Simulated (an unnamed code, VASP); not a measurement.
# Na2Te: VASP beside the unnamed code

One calculation is typed for both programs; each brings its own data sets and cutoff. How far apart do they land? The cell comes out of the VASP series on this material, whose earlier steps may have relaxed, scaled or displaced it; both programs get it as it stands.

Main program and level: unnamed code; plane waves, with VASP 6.6.1 beside it; relaxation of cell and atoms at LDA and relaxation of cell and atoms at r2SCAN with rVV10.

## Step 1: Set-up

Symmetry: Fm-3m, No. 225, cubic system. The conventional cell has a = 7.112 Å, b = 7.112 Å, c = 7.112 Å, α = 90.00°, β = 90.00°, γ = 90.00°. Nearest to Te lie 8 Na at 3.08 Å. Nearest to Na lie 4 Te at 3.08 Å. Farther neighbours and most contacts between anions are not listed.

## Step 2: VASP: relaxation of cell and atoms, LDA

The relaxed volume is the usual yardstick between codes: its relative difference is about their pressure difference at one cell divided by the bulk modulus.

Lines of VASP's logs that name or quote its potential files are left out.

Input file INCAR:

```
SYSTEM = Na2Te
PREC = Accurate
ENCUT = 450
EDIFF = 1E-06
NELM = 100
ISMEAR = 1
SIGMA = 0.15
LREAL = .FALSE.
ALGO = Normal
GGA = CA
NBANDS = 16
LORBIT = 11
LWAVE = .FALSE.
LCHARG = .FALSE.
KPAR = 4
IBRION = 2
NSW = 50
ISIF = 3
EDIFFG = -0.006
```

Input file POSCAR:

```
Na2Te
1.0
    0.0000000000      3.5560412083      3.5560412083
    3.5560412083      0.0000000000      3.5560412083
    3.5560412083      3.5560412083      0.0000000000
Te Na
1 2
Direct
    0.0000000000      0.0000000000      0.0000000000
    0.7500000000      0.7500000000      0.7500000000
    0.2500000000      0.2500000000      0.2500000000
```

Input file KPOINTS:

```
Automatic mesh
0
Gamma
8 8 8
0 0 0
```

PAW data sets: Te and Na_pv (LDA family, release 64).

Started as:

```
$ mpirun -np 4 vasp_std
```

Numbers of over 12 decimals in the logs are rounded to 6 here.

Log:

```text
[banner, memory and clock lines left out]
running    4 mpi-ranks, on    1 nodes
 distrk:  each k-point on    1 cores,    4 groups
 distr:  one band on    1 cores,    1 groups

 POSCAR found type information on POSCAR TeNa
 POSCAR found :  2 types and       3 ions
 LDA part: xc-table for (Slater(with rela. corr.)+CA(PZ))
 , standard interpolation
 POSCAR, INCAR and KPOINTS ok, starting setup
 FFT: planning ... GRIDC
 FFT: planning ... GRID_SOFT
 FFT: planning ... GRID
 WAVECAR not read
 entering main loop
       N       E                     dE             d eps       ncg     rms          rms(c)
DAV:   1     0.130124713405E+03    0.13012E+03   -0.92429E+03   928   0.105E+03
DAV:   2    -0.285582881719E+01   -0.13298E+03   -0.13064E+03  1032   0.299E+02
DAV:   3    -0.973983063477E+01   -0.68840E+01   -0.68706E+01  1184   0.738E+01
DAV:   4    -0.984392386342E+01   -0.10409E+00   -0.10408E+00  1136   0.985E+00
DAV:   5    -0.984768185356E+01   -0.37580E-02   -0.37580E-02  1272   0.167E+00    0.263E+00
DAV:   6    -0.954815054975E+01    0.29953E+00   -0.42234E-01  1112   0.312E+00    0.164E+00
DAV:   7    -0.949143802722E+01    0.56713E-01   -0.21793E-01  1136   0.180E+00    0.835E-01
DAV:   8    -0.949129171594E+01    0.14631E-03   -0.11660E-02   952   0.924E-01    0.168E-01
DAV:   9    -0.949092649199E+01    0.36522E-03   -0.11141E-03  1080   0.303E-01    0.591E-02
DAV:  10    -0.949101902007E+01   -0.92528E-04   -0.17789E-04  1008   0.118E-01    0.293E-02
DAV:  11    -0.949101847226E+01    0.54781E-06   -0.13686E-05  1200   0.449E-02    0.957E-03
DAV:  12    -0.949101898477E+01   -0.51252E-06   -0.20205E-06   920   0.172E-02
   1 F= -.94910190E+01 E0= -.94923243E+01  d E =-.949102E+01
 curvature:   0.00 expect dE= 0.000E+00 dE for cont linesearch  0.000E+00
 trial: gam= 0.00000 g(F)=  0.150E-48 g(S)=  0.282E-04 ort = 0.000E+00 (trialstep = 0.100E+01)
 search vector abs. value=  0.282E-04
 bond charge predicted
       N       E                     dE             d eps       ncg     rms          rms(c)
DAV:   1    -0.949116927473E+01   -0.15080E-03   -0.33347E-03  1176   0.877E-01    0.704E-02
DAV:   2    -0.949106714955E+01    0.10213E-03   -0.11952E-04  1104   0.136E-01    0.360E-02
DAV:   3    -0.949103458928E+01    0.32560E-04   -0.60407E-05  1160   0.880E-02    0.991E-03
DAV:   4    -0.949103317236E+01    0.14169E-05   -0.14689E-06   880   0.138E-02    0.792E-03
DAV:   5    -0.949103230362E+01    0.86874E-06   -0.33492E-07   536   0.637E-03
   2 F= -.94910323E+01 E0= -.94923343E+01  d E =-.133189E-04
 trial-energy change:   -0.000013  1 .order   -0.000011   -0.000028    0.000006
 step:   0.8317(harm=  0.8317)  dis= 0.00000  next Energy=    -9.491031 (dE=-0.117E-04)
 reached required accuracy - stopping structural energy minimisation
```

OUTCAR, selected parts (step 2):

```text
ion  position               nearest neighbor table
   1  0.000  0.000  0.000-   2 3.08   2 3.08   2 3.08   2 3.08   3 3.08   3 3.08   3 3.08   3 3.08

  LATTYP: Found a face centered cubic cell.
 ALAT       =     7.1120824166

 Subroutine GETGRP returns: Found 48 space group operations
 (whereof 48 operations were pure point group operations)

The static configuration has the point symmetry O_h .

 Found     29 irreducible k-points:

   k-points           NKPTS =     29   k-points in BZ     NKDIM =     29   number of bands    NBANDS=     16

   dimension x,y,z NGX =    36 NGY =   36 NGZ =   36
   dimension x,y,z NGXF=    72 NGYF=   72 NGZF=   72

   ENCUT  =  450.0 eV  33.07 Ry    5.75 a.u.   8.70  8.70  8.70*2*pi/ulx,y,z

   NELECT =      20.0000    total number of electrons

 k-points in reciprocal lattice and weights: Automatic mesh
   0.00000000  0.00000000  0.00000000       0.002
   0.12500000  0.00000000  0.00000000       0.016
   0.25000000  0.00000000  0.00000000       0.016
   0.37500000  0.00000000  0.00000000       0.016
   0.50000000  0.00000000  0.00000000       0.008
   0.12500000  0.12500000  0.00000000       0.012
   0.25000000  0.12500000  0.00000000       0.047
   0.37500000  0.12500000  0.00000000       0.047
   0.50000000  0.12500000  0.00000000       0.047
[...]
-0.37500000  0.50000000  0.12500000       0.023
  -0.25000000  0.50000000  0.25000000       0.012

 average (electrostatic) potential at core
       1 -92.0813       2 -46.2863       3 -46.2863

 E-fermi :   0.9848

 k-point     1 :       0.0000    0.0000    0.0000
  band No.  band energies     occupation
    ...
      6     -21.8843      2.00000
      7      -8.4209      2.00000
      8       0.9408      1.47339
      9       0.9408      1.47339
     10       0.9408      1.47339
     11       3.0164     -0.00000
     12       6.7063      0.00000
     13       6.7063      0.00000
     14       6.7063      0.00000
     15       8.5672      0.00000
    ...

 k-point     2 :       0.1250    0.0000    0.0000
  band No.  band energies     occupation
    ...
      6     -21.8854      2.00000
      7      -8.3820      2.00000
      8       0.4544      2.00001
      9       0.9068      1.76190
     10       0.9068      1.76190
     11       3.5410     -0.00000
     12       6.5798      0.00000
     13       6.8269      0.00000
     14       6.8269      0.00000
     15       8.1424      0.00000
    ...

 k-point     3 :       0.2500    0.0000    0.0000
  band No.  band energies     occupation
    ...
      6     -21.8884      2.00000
      7      -8.2846      2.00000
      8      -0.3108      2.00000
      9       0.8289      2.05744
     10       0.8289      2.05744
     11       4.2334      0.00000
     12       6.6093      0.00000
     13       6.8020      0.00000
     14       6.8020      0.00000
     15       8.1797      0.00000
    ...

  Total        0.0048968      0.0048968      0.0048968      0.0000000     -0.0000000      0.0000000
  in kB        0.0873376      0.0873376      0.0873376      0.0000000     -0.0000000      0.0000000
  external PRESSURE =       0.0873376 kB  Pullay stress =       0.0000000 kB

  energy-cutoff  :      450.00
  volume of cell :       89.83
      direct lattice vectors                 reciprocal lattice vectors
     0.000000000  3.554657688  3.554657688    -0.140660520  0.140660520  0.140660520
     3.554657688  0.000000000  3.554657688     0.140660520 -0.140660520  0.140660520
     3.554657688  3.554657688  0.000000000     0.140660520  0.140660520 -0.140660520

 POSITION                                       TOTAL-FORCE (eV/Angst)
 -----------------------------------------------------------------------------------
      0.00000      3.55466      3.55466         0.000000      0.000000     -0.000000
      5.33199      5.33199      5.33199        -0.000000      0.000000     -0.000000
      1.77733      1.77733      1.77733        -0.000000     -0.000000      0.000000
 -----------------------------------------------------------------------------------
    total drift:                                0.000000      0.000000      0.000000

  FREE ENERGIE OF THE ION-ELECTRON SYSTEM (eV)
  ---------------------------------------------------
  free  energy   TOTEN  =        -9.4910323036 eV

  energy  without entropy=       -9.4949382656  energy(sigma->0) =       -9.49233429

 reached required accuracy - stopping structural energy minimisation

 total charge
# of ion       s       p       d       tot
------------------------------------------
    1        1.342   2.147   0.002   3.491
    2        0.071   5.985   0.000   6.057
    3        0.071   5.985   0.000   6.057
--------------------------------------------------
tot          1.485  14.118   0.002  15.605

[... 3 further parts left out ...]
```

Methfessel-Paxton smearing is not meant for a cell with a gap.

## Step 3: unnamed code: relaxation of cell and atoms, LDA

The unnamed code runs on its default PAW (the set named soft_2) files.

The same cell, functional (in two slightly different forms), mesh and smearing now go to the unnamed code, which takes its cutoff from its data sets.

Input file input.yaml:

```yaml
crystal:
  lattice:
    - [0.0, 3.5560412083, 3.5560412083]
    - [3.5560412083, 0.0, 3.5560412083]
    - [3.5560412083, 3.5560412083, 0.0]
  atoms:
    - { symbol: Te, position: [0.0, 0.0, 0.0] }
    - { symbol: Na, position: [0.75, 0.75, 0.75] }
    - { symbol: Na, position: [0.25, 0.25, 0.25] }
hamiltonian:
  xc: lda
  pseudopotentials: { kind: paw }
kpoints:
  mp_grid: { grid: [8, 8, 8] }
scf:
  occupations: { method: methfessel_paxton, width: 0.15 }
relax:
  f_tol: 0.01
  max_steps: 60
  cell: { stress_tol: 0.05 }
output:
  forces: true
  stress: true
```

Started as:

```
$ dft run input.yaml --threads 4 --pin off --max-ram 9216MiB --backend cpu --events-out ev --progress --plain --runs-dir out
```

Log:

```text
Engine: dft, aarch64-unknown-linux-gnu
Pseudopotentials: kind: paw
Pseudopotential: Te, paw, valence charge 16, recommended cutoff 420 eV (normal), Te.paw
Pseudopotential: Na, paw, valence charge 9, recommended cutoff 420 eV (normal), Na.paw
Functional definition: SPW92
  exchange = slater_x
  correlation = pw_c
Crystal: 3 atoms, lattice volume = 89.935 Å³
Basis set: ecut = 420 eV, 1807 PW (Γ)
Bands: 21, of which v1, the nominal top of the filled ones, is band 17 counted from 1 (16 counted from 0)
Symmetry: 48 space group operations
Space group: Fm-3m (ITA 225), of the structure as read, at distance tolerance 4.5e-5 Å
k-points: 29 of 512
Non-local potential: Te, projectors of the file, l = 0: 2, l = 1: 2, l = 2: 2, l = 3: 2
Non-local potential: Na, projectors of the file, l = 0: 3, l = 1: 2, l = 2: 1
PAW form: soft (Blöchl's): semilocal exchange-correlation on the pseudo side does not see the compensation charge
PAW frozen core: Te, regenerated for the run's functional, and the local potential with it (the file was generated under x = pbe(κ = 0.804, μ = 0.219515), c = pbe(β = 0.066725))
PAW frozen core: Na, regenerated for the run's functional, and the local potential with it (the file was generated under x = pbe(κ = 0.804, μ = 0.219515), c = pbe(β = 0.066725))
PAW one-centre angular grid: Te, 590 points (default); XC on 64 Gauss nodes
PAW one-centre angular grid: Na, 110 points (default); XC on 64 Gauss nodes
Initial density: superposition of atomic densities (neutral atoms: chi_scale 0, normalization atom), corrected by the library's trained network
Initial wavefunctions: pseudopotential atomic-orbital guess
Functional: x = slater, c = lda
SCF iter   1: F=—  HF=-9763.209567 eV  |F-HF|=—  |Δ(HF+E_count)|=         —  Δρ=5.94e-3  dr2=1.59e-2  ethr=1.77e-3  ⟨swp⟩=5.7  Hψ=2811  notcnv=0
preconditioner: auto → none  [insulator: Δε(μ)=2.035 eV  Ē_g=8.266 eV  σ=0.150 eV  W_gap=1.00  n_scr=14 (ndim 8)  ℏωp=11.1 eV  f_vac=0.152  D(μ)=-0.00/eV (n_scr^D=0)  ε∞_Penn≈2.8]
SCF iter   2: F=—  HF=-9763.198605 eV  |F-HF|=—  |Δ(HF+E_count)|=   1.10e-2  S|Δr|=    0.00e0  Δρ=1.62e-3  dr2=1.14e-3  ethr=4.67e-5  ⟨swp⟩=2.0  Hψ=1282  notcnv=0
SCF iter   3: F=—  HF=-9763.198417 eV  |F-HF|=—  |Δ(HF+E_count)|=   1.88e-4  S|Δr|=    0.00e0  Δρ=4.90e-4  dr2=1.21e-4  ethr=3.35e-6  ⟨swp⟩=2.2  Hψ=1041  notcnv=0
SCF iter   4: F=—  HF=-9763.198412 eV  |F-HF|=—  |Δ(HF+E_count)|=   4.87e-6  S|Δr|=    0.00e0  Δρ=4.75e-5  dr2=2.80e-6  ethr=3.57e-7  ⟨swp⟩=1.0  Hψ=609  notcnv=0
SCF iter   5: F=—  HF=-9763.198413 eV  |F-HF|=—  |Δ(HF+E_count)|=   2.10e-7  S|Δr|=    0.00e0  Δρ=7.15e-6  dr2=6.72e-8  ethr=2.94e-10  ⟨swp⟩=3.9  Hψ=2724  notcnv=0
SCF iter   6: F=-9763.198413 eV  HF=-9763.198413 eV  |F-HF|=4.73e-10  |Δ(HF+E_count)|=   2.59e-8  S|Δr|=    0.00e0  Δρ=2.38e-6  dr2=2.54e-9  ethr=1.98e-10  ⟨swp⟩=2.5  Hψ=1900  notcnv=0
SCF 1 converged in 6 iterations: F = -9763.198413 eV  dr2 = 2.54e-9
  greatest PAW one-centre occupation: 0.999 electrons in one spin orbital (limit 2), on the Na atom at site 2 (counted from 0), in its partial waves of l = 0
relax step   1: F+E_penalty+E_count = -9763.19841262 eV  Δ(F+E_penalty+E_count) = +0.000e0 eV  max|allowed force component| = 4.626e-18 eV/Å  Δτ_max = 0.0000 Å  P = -0.001 GPa  Ω = 89.935 Å³  (6 SCF iters, dr2 threshold 1.00e-7 eV, accepted)
Initial density: handed on by an earlier stage of this run
Initial wavefunctions: pseudopotential atomic-orbital guess (no wavefunctions were taken with the density)
iter 1 solved again at ethr=1.20e-7 eV; its pass at ethr=3.10e-3 eV (dr2=4.06e-5 eV) is discarded
SCF iter   1: F=—  HF=-9763.198417 eV  |F-HF|=—  |Δ(HF+E_count)|=         —  Δρ=2.36e-6  dr2=2.91e-9  ethr=1.20e-7  ⟨swp⟩=3.2  Hψ=4459  notcnv=0
eigensolver tolerance schedule: the retry pair's looser diagonalisation over-reported the residual by 13964.58 of it (diagonalisation noise at 1.17 of the residual, at the tolerance the schedule requests for it); recorded, not acted on — ethr = c·dr2/N_el stays at c = 1.0e-1
preconditioner: auto → none  [insulator: Δε(μ)=2.057 eV  Ē_g=8.288 eV  σ=0.150 eV  W_gap=1.00  n_scr=14 (ndim 8)  ℏωp=11.1 eV  f_vac=0.135  D(μ)=-0.00/eV (n_scr^D=0)  ε∞_Penn≈2.8]
SCF iter   2: F=—  HF=-9763.198413 eV  |F-HF|=—  |Δ(HF+E_count)|=   4.73e-6  S|Δr|=    0.00e0  Δρ=1.39e-6  dr2=5.18e-10  ethr=8.56e-12  ⟨swp⟩=3.5  Hψ=1556  notcnv=0
SCF iter   3: F=—  HF=-9763.198413 eV  |F-HF|=—  |Δ(HF+E_count)|=  1.47e-10  S|Δr|=    0.00e0  Δρ=4.97e-7  dr2=9.77e-11  ethr=1.52e-12  ⟨swp⟩=2.0  Hψ=1012  notcnv=0
SCF iter   4: F=-9763.198413 eV  HF=-9763.198413 eV  |F-HF|=1.09e-11  |Δ(HF+E_count)|=  6.91e-11  S|Δr|=    0.00e0  Δρ=7.55e-8  dr2=7.00e-12  ethr=1.00e-12  ⟨swp⟩=6.1  Hψ=2600  notcnv=0
SCF 2 converged in 4 iterations: F = -9763.198413 eV  dr2 = 7.00e-12
relax step   2: F+E_penalty+E_count = -9763.19841262 eV  Δ(F+E_penalty+E_count) = -1.892e-10 eV  max|allowed force component| = 2.698e-18 eV/Å  Δτ_max = 0.0000 Å  P = -0.001 GPa  Ω = 89.935 Å³  stress off target by 1.28e-3 GPa  SCF on the basis re-selected at this cell (its energy is not comparable with the rows above)  (4 SCF iters)
basis re-selected at this cell: Δ(F+E_penalty+E_count) = -1.892e-10 eV, ΔP = -0.000 GPa vs the last step (what re-selecting the basis moved, of the pressure what is left beyond the Pulay correction that the steps carried, after the strain that the cell walked since its last selection, with what the two solves' SCF thresholds leave and, on support functions, any second-order correction that the steps lacked; it is no  [...]
SCF converged after 4 iterations
Stability not checked: this state was not tested for a lower state beside it, because cold or Methfessel-Paxton smearing, or corrected tetrahedra, fill the levels in a way that the test cannot read (fill_not_monotonic; see scf.lower_state_search)
Free energy (F): -9763.198413 eV
Harris-Foulkes:  -9763.198413 eV  (|F-HF|=1.09e-11)
Internal energy: -9763.198413 eV  (E = F + TS)
E sigma→0 (E₀):  -9763.198413 eV
Fermi energy:    4.125028 eV
Step filling:    the computed levels leave a gap of 2.0566 eV = 13.7 smearing widths at the electron count; against every level under it full and every level over it empty, smearing changes F+E_penalty+E_count by +1.29e-21 meV and its σ→0 estimate by -2.95e-20 meV
--- Per-component energies (eV) ---
  E_band       = -739.937021
  E_kinetic    = 424.648276
  E_local      = -4237.135112  (includes V_loc(G=0)·N_el)
  E_nonlocal   = -70.676038
  E_hartree    = 1906.456089
  E_xc         = -200.903747
  E_vxc        = -205.181340  (∫ρ·V_xc dr)
  E_paw        = -5000.104391  (= ΣΔE_a)
  E_vpaw       = -464.505011  (= ΣTr[D̂ρ^β])
  E_aug_tail   = -0.000154  (compensation charges beyond the density's cutoff)
  E_ewald      = -2586.443776
  E_core_change = 0.960441  (= ΣΔE_core)
  E_smearing   = 0.000000  (= −TS)
  E_closure    = 0.000000  (closes the sum)
  Σ components = -9763.198413   (vs F -9763.198413, Δ=0.00e0)
--- Forces (eV/Å), atoms counted from 1 ---
  atom   1  Te    -0.00000000     0.00000000     0.00000000
  atom   2  Na     0.00000000     0.00000000    -0.00000000
  atom   3  Na    -0.00000000    -0.00000000    -0.00000000
  max |Σ_I F_I| component: 4.63e-18 eV/Å
--- Stress (GPa, compression-positive) ---
       -0.001285      -0.000000       0.000000
        0.000000      -0.001285      -0.000000
       -0.000000       0.000000      -0.001285
  P = ⅓ Tr σ = -0.0013 GPa (-0.013 kbar)
--- Relaxed structure (1 steps of the walk, 1 accepted, 1 SCFs on fresh bases) ---
  F+E_penalty+E_count = -9763.19841262 eV   max|allowed force component| = 2.698e-18 eV/Å   (the final SCF, on the basis selected at the relaxed cell)
  cell:  # Å, volume = 89.9353 Å³
    - [0.0, 3.5560412083, 3.5560412083]
    - [3.5560412083, 0.0, 3.5560412083]
    - [3.5560412083, 3.5560412083, 0.0]
  atoms:
    - { symbol: Te, position: [0.0, 0.0, 0.0] }
    - { symbol: Na, position: [0.75, 0.75, 0.75] }
    - { symbol: Na, position: [0.25, 0.25, 0.25] }
```

Elapsed: 1.4 s, on 4 threads of Arm Neoverse V2, shared host; peak memory 0.38 GiB.

## Step 4: Comparison

Known differences besides the PAW data sets themselves: the two LDA forms differ slightly; both relaxations stop at a tolerance, which leaves soft axes loose, and VASP keeps its plane-wave basis; the data sets hold 34 valence electrons in the unnamed code (default PAW (the set named soft_2) files) and 20 in VASP; the cutoff is 420 eV in the unnamed code and 450 eV in VASP; the unnamed code makes its cores anew for this functional, VASP keeps those of its LDA data sets; the unnamed code adds a Pulay correction to the stress that steers its cell, VASP none. Total energies have different zeros and are not compared.

Compared:

```csv
quantity,unnamed code,VASP,difference
volume (Å³),89.94,89.83,+0.12 %
"edge a after relaxation, in the typed setting (Å)",5.029,5.027,+0.04 %
```

The walks stopped with 0.00 GPa left in the unnamed code and 0.01 GPa in VASP; each walk ends within a tolerance, so the volume difference is uncertain by about these residues over the bulk modulus, most in soft cells.

[end of part 1 of 2]

[Lines on the potential files, build, host, timing and source positions are cut from VASP's logs without a mark.]

[Logs are printed without paths, hosts, clocks, repeated set-up lines and the standing remarks that a program may print on its own settings, such as how far it seeks lower states.]

[Hosts, paths, dates, database ids (printed as entryN), source tags and the programs' standing remarks are cut or masked in the printed files.]
